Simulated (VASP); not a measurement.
# Ca (Fm-3m) in VASP: single point with r2SCAN

Aim: the single point of Ca with r2SCAN.

Program: VASP 6.6.1. These are calculated values, not measurements. Logs are shortened: lines on timing, memory, paths and dates and some standing lists are left out, and cuts for length are marked.

### 1 The structure

Symmetry: Fm-3m, No. 225, cubic system. The conventional cell has a = 5.588 Å, b = 5.588 Å, c = 5.588 Å, α = 90.00°, β = 90.00°, γ = 90.00°. Ca (site symmetry m-3m) has 12 Ca at 3.95 Å as nearest neighbours.

### 2 Single point, r2SCAN

The input, POSCAR:

```
Ca
1.0
    0.0000000000      2.7942000000      2.7942000000
    2.7942000000      0.0000000000      2.7942000000
    2.7942000000      2.7942000000      0.0000000000
Ca
1
Direct
    0.0000000000      0.0000000000      0.0000000000
```

The input, INCAR.step1:

```
  ALGO = Normal
  EDIFF = 1E-4
  ENCUT = 520
  GGA = PE
  ISMEAR = -1
  LASPH = True
  LCHARG = False
  LREAL = False
  LWAVE = True
  NBANDS = 11
  NELM = 80
  PREC = Accurate
  SIGMA = 0.05
```

The input, INCAR.step2:

```
  ALGO = Normal
  EDIFF = 1E-7
  ENCUT = 520
  ISIF = 2
  ISMEAR = -1
  ISTART = 1
  LASPH = True
  LCHARG = False
  LMIXTAU = True
  LREAL = False
  LWAVE = False
  METAGGA = R2SCAN
  NBANDS = 11
  NELM = 80
  PREC = Accurate
  SIGMA = 0.05
```

The input, KPOINTS:

```
k-points
0
Gamma
  9 9 9
```

Potentials or basis: VASP PAW PBE potentials, release 64 (Ca_sv).

On the command line:

```sh
$ cat potpaw_PBE.64/Ca_sv/POTCAR > POTCAR
$ cp INCAR.step1 INCAR
$ mpirun -np 1 vasp_std > vasp.out
$ cp INCAR.step2 INCAR
$ mpirun -np 1 vasp_std > vasp.out
```

OUTCAR:

```text
EDIFF = 1E-7
   ENCUT = 520
   ISIF = 2
   ISMEAR = -1
   ISTART = 1
   LASPH = True
   LREAL = False
   METAGGA = R2SCAN
   NELM = 80
   PREC = Accurate

 ion  position               nearest neighbor table
   1  0.000  0.000  0.000-

  LATTYP: Found a face centered cubic cell.
 ALAT       =     5.5884000000

  Lattice vectors:

 A1 = (   0.0000000000,   2.7942000000,   2.7942000000)
 A2 = (   2.7942000000,   0.0000000000,   2.7942000000)
 A3 = (   2.7942000000,   2.7942000000,   0.0000000000)

Analysis of symmetry for initial positions (statically):
=====================================================================
 Subroutine PRICEL returns:
 Original cell was already a primitive cell.

 Routine SETGRP: Setting up the symmetry group for a
 face centered cubic supercell.

 Subroutine GETGRP returns: Found 48 space group operations
 (whereof 48 operations were pure point group operations)
 out of a pool of 48 trial point group operations.

The static configuration has the point symmetry O_h .

Analysis of symmetry for dynamics (positions and initial velocities):
=====================================================================
 Subroutine PRICEL returns:
 Original cell was already a primitive cell.

 Routine SETGRP: Setting up the symmetry group for a
 face centered cubic supercell.

 Subroutine GETGRP returns: Found 48 space group operations
 (whereof 48 operations were pure point group operations)
 out of a pool of 48 trial point group operations.

The dynamic configuration has the point symmetry O_h .

 Subroutine INISYM returns: Found 48 space group operations
 (whereof 48 operations are pure point group operations),
 and found     1 'primitive' translations

----------------------------------------------------------------------------------------

                                     Primitive cell

  volume of cell :      43.6317

  direct lattice vectors                    reciprocal lattice vectors
     0.000000000  2.794200000  2.794200000    -0.178942094  0.178942094  0.178942094
     2.794200000  0.000000000  2.794200000     0.178942094 -0.178942094  0.178942094
     2.794200000  2.794200000  0.000000000     0.178942094  0.178942094 -0.178942094

  length of vectors
     3.951595536  3.951595536  3.951595536     0.309936799  0.309936799  0.309936799

  position of ions in fractional coordinates (direct lattice)
     0.000000000  0.000000000  0.000000000

  ion indices of the primitive-cell ions
   primitive index   ion index
                 1           1

----------------------------------------------------------------------------------------

 KPOINTS: k-points

Automatic generation of k-mesh.
 Grid dimensions read from file:
 generate k-points for:    9    9    9

 Generating k-lattice:

  Cartesian coordinates                     Fractional coordinates (reciprocal lattice)
    -0.019882455  0.019882455  0.019882455     0.111111111  0.000000000  0.000000000
     0.019882455 -0.019882455  0.019882455     0.000000000  0.111111111  0.000000000
     0.019882455  0.019882455 -0.019882455     0.000000000  0.000000000  0.111111111

  Length of vectors
     0.034437422  0.034437422  0.034437422

  Shift w.r.t. Gamma in fractional coordinates (k-lattice)
     0.000000000  0.000000000  0.000000000

 Subroutine IBZKPT returns following result:
 ===========================================

 Found     35 irreducible k-points:

 Following reciprocal coordinates:
            Coordinates               Weight
  0.000000  0.000000  0.000000      1.000000
  0.111111  0.000000  0.000000      8.000000
  0.222222  0.000000  0.000000      8.000000
  0.333333  0.000000  0.000000      8.000000
  0.444444  0.000000  0.000000      8.000000
  0.111111  0.111111  0.000000      6.000000
[... 16 lines left out ...]
 -0.333333  0.333333  0.000000     12.000000
  0.444444  0.444444  0.000000      6.000000
 [... further k-points ...]
   k-points           NKPTS =     35   k-points in BZ     NKDIM =     35   number of bands    NBANDS=     11
   number of dos      NEDOS =    301   number of ions     NIONS =      1
   total plane-waves  NPLWV =  27000
   dimension x,y,z NGX =    30 NGY =   30 NGZ =   30
   dimension x,y,z NGXF=    60 NGYF=   60 NGZF=   60
   ions per type =               1
   NGX,Y,Z   is equivalent  to a cutoff of  12.62, 12.62, 12.62 a.u.
   NGXF,Y,Z  is equivalent  to a cutoff of  25.24, 25.24, 25.24 a.u.
 SYSTEM =  unknown system
   PREC   = accura    normal or accurate (medium, high low for compatibility)
   ISTART =      1    job   : 0-new  1-cont  2-samecut
   ICHARG =      0    charge: 1-file 2-atom 10-const
   ISPIN  =      1    spin polarized calculation?
   LNONCOLLINEAR =      F non collinear calculations
   LSORBIT =      F    spin-orbit coupling
   LASPH  =      T    aspherical Exc in radial PAW
   ENCUT  =  520.0 eV  38.22 Ry    6.18 a.u.   7.35  7.35  7.35*2*pi/ulx,y,z
   NELM   =     80;   NELMIN=  2; NELMDL=  0     # of ELM steps
   EDIFF  = 0.1E-06   stopping-criterion for ELM
   LREAL  =      F    real-space projection
   EDIFFG = 0.1E-05   stopping-criterion for IOM
   NSW    =      0    number of steps for IOM
   IBRION =     -1    ionic relax: 0-MD 1-quasi-New 2-CG
   NFREE  =      0    steps in history (QN), initial steepest desc. (CG)
   ISIF   =      2    stress and relaxation
   ISYM   =      2    0-nonsym 1-usesym 2-fastsym
   POTIM  = 0.5000    time-step for ionic-motion
   TEBEG  =    0.0;   TEEND  =   0.0 temperature during run
   PSTRESS=    0.0 pullay stress
   NELECT =      10.0000    total number of electrons
   NUPDOWN=      -1.0000    fix difference up-down
   EMIN   =  10.00;   EMAX   =-10.00  energy-range for DOS
   EFERMI =   0.00;   METHOD = LEGACY
   ISMEAR =    -1;   SIGMA  =   0.05  broadening in eV -4-tet -1-fermi 0-gaus
   EFERMI_NEDOS =   21; number of points for ismear=-14 and -15
   IALGO  =     38    algorithm
   IMIX   =      4    mixing-type and parameters
     AMIX     =   0.40;   BMIX     =  1.00
     AMIX_MAG =   1.60;   BMIX_MAG =  1.00
  volume/ion in A,a.u.               =      43.63       294.44
  Fermi-wavevector in a.u.,A,eV,Ry     =   1.001861  1.893242 13.656506  1.003725
  Thomas-Fermi vector in A             =   2.134310
   LORBIT       =      0    0 simple, 1 ext, 2 COOP (PROOUT), +10 PAW based schemes
   METAGGA = R2SCAN    functional components
   LHFCALC =     F    Hartree Fock is set to
   AEXX    =    0.0000 exact exchange contribution
   IVDW    =     0    specifies the selected vdW correction
   LEPSILON=     F    determine dielectric tensor
   LRPA    =     F    only Hartree local field effects (RPA)
 non-spin polarized calculation
  energy-cutoff  :      520.00
  volume of cell :       43.63
 maximum number of plane-waves:      1211
 NGX is ok and might be reduce to    30
   NGX = 15   NGY = 15   NGZ = 15

 number of electron       9.9999997 magnetization

 Free energy of the ion-electron system (eV)
  ---------------------------------------------------
  ext. energy  EPLUGINS =         0.00000000
  ---------------------------------------------------
  free energy    TOTEN  =        -7.03549929 eV

  energy without entropy =       -7.02579019  energy(sigma->0) =       -7.03064474

 E-fermi :   1.8667     XC(G=0):  -8.1108

 val. band max:        1.8275510207   @ k =  -0.4444   0.2222   0.0000
 cond. band min:       1.8994915641   @ k =  -0.3333   0.4444   0.2222
 fundamental gap:      0.0719405434
 Fermi energy:         1.8666534822

 k-point     1 :       0.0000    0.0000    0.0000
  band No.  band energies     occupation
      1     -41.9920      2.00000
      2     -22.0238      2.00000
      3     -22.0238      2.00000
      4     -22.0238      2.00000
      5      -2.3613      2.00000
      6       4.5260      0.00000
      7       4.5261      0.00000
      8       4.5261      0.00000
      9       5.6165      0.00000
     10       5.6165      0.00000
     11      11.3286      0.00000

 k-point     2 :       0.1111    0.0000    0.0000
  band No.  band energies     occupation
      1     -41.9906      2.00000
      2     -22.0392      2.00000
      3     -22.0259      2.00000
      4     -22.0258      2.00000
      5      -2.1446      2.00000
      6       4.2801      0.00000
      7       4.6013      0.00000
      8       4.6013      0.00000
      9       5.5515      0.00000
     10       5.5515      0.00000
     11      11.4887      0.00000

 k-point     3 :       0.2222    0.0000    0.0000
  band No.  band energies     occupation
      1     -41.9869      2.00000
      2     -22.0779      2.00000
      3     -22.0311      2.00000
      4     -22.0311      2.00000
      5      -1.5187      2.00000
      6       3.6745      0.00000
      7       4.6726      0.00000
      8       4.6726      0.00000
      9       5.5636      0.00000
     10       5.5636      0.00000
     11      10.0211      0.00000

 k-point     4 :       0.3333    0.0000    0.0000
  band No.  band energies     occupation
      1     -41.9828      2.00000
      2     -22.1215      2.00000
      3     -22.0371      2.00000
      4     -22.0371      2.00000
      5      -0.5605      2.00000
      6       2.8689      0.00000
      7       4.5421      0.00000
      8       4.5421      0.00000
      9       5.9009      0.00000
     10       5.9009      0.00000
     11       8.4733      0.00000
[... 239 lines left out ...]
 k-point    22 :      -0.4444    0.3333    0.0000
  band No.  band energies     occupation
      1     -41.9762      2.00000
      2     -22.1298      2.00000
      3     -22.0894      2.00000
      4     -22.0620      2.00000
      5       1.6327      1.98160
      6       2.3953      0.00005
      7       2.9732      0.00000
      8       5.4352      0.00000
      9       6.3240      0.00000
     10       6.6191      0.00000
     11       7.0839      0.00000

 k-point    23 :      -0.3333    0.3333    0.0000
  band No.  band energies     occupation
      1     -41.9766      2.00000
      2     -22.1111      2.00000
      3     -22.1103      2.00000
      4     -22.0549      2.00000
      5       1.6529      1.97254
      6       2.5992      0.00000
      7       2.7236      0.00000
      8       5.1634      0.00000
      9       6.0213      0.00000
     10       6.4706      0.00000
     11       7.7971      0.00000

 k-point    24 :       0.4444    0.4444    0.0000
  band No.  band energies     occupation
      1     -41.9761      2.00000
      2     -22.1425      2.00000
      3     -22.0696      2.00000
      4     -22.0696      2.00000
      5       1.2186      2.00000
      6       2.6832      0.00000
      7       2.9305      0.00000
      8       6.2735      0.00000
      9       6.3103      0.00000
     10       6.3104      0.00000
     11       8.4233      0.00000

 [... further k-points ...]
[... 5 lines left out ...]
  --------------------------------------------------------------------------------------
  -------------------------------------------------------------------------------------
  Total       -0.0362256     -0.0362256     -0.0362256      0.0000000     -0.0000000      0.0000000
  in kB       -1.3302209     -1.3302209     -1.3302209      0.0000000     -0.0000000      0.0000000
  external PRESSURE =      -1.3302209 kB  Pullay stress =       0.0000000 kB

 VOLUME and BASIS-vectors are now :
 -----------------------------------------------------------------------------
  energy-cutoff  :      520.00
  volume of cell :       43.63
      direct lattice vectors                 reciprocal lattice vectors
     0.000000000  2.794200000  2.794200000    -0.178942094  0.178942094  0.178942094
     2.794200000  0.000000000  2.794200000     0.178942094 -0.178942094  0.178942094
     2.794200000  2.794200000  0.000000000     0.178942094  0.178942094 -0.178942094

 POSITION                                       TOTAL-FORCE (eV/Angst)
 -----------------------------------------------------------------------------------
      0.00000      0.00000      0.00000         0.000000      0.000000      0.000000
 -----------------------------------------------------------------------------------
    total drift:                               -0.000000     -0.000000      0.000000

  FREE ENERGIE OF THE ION-ELECTRON SYSTEM (eV)
  ---------------------------------------------------
  free  energy   TOTEN  =        -7.0354992862 eV

  energy  without entropy=       -7.0257901906  energy(sigma->0) =       -7.03064474
```

Wall time 74 s (1 thread of Intel Xeon Platinum 8259CL at 2.50GHz (Skylake/Cascade Lake), shared host); peak memory 0.17 GiB.

Results:

- Free energy: -7.0355 eV
- Pressure: -0.1 GPa
- Band gap on the k mesh: none (metal or under the smearing width)

Levels at points of the mesh, in eV from the Fermi level:
```tsv
k point	band 1	band 2	band 3	band 4	band 5	band 6	band 7	band 8	band 9	band 10
(0.00, 0.00, 0.00)	-43.86	-23.89	-23.89	-23.89	-4.23	2.66	2.66	2.66	3.75	3.75
```

Caveat: the PAW data sets were made with another functional, which shifts forces and pressure a little.
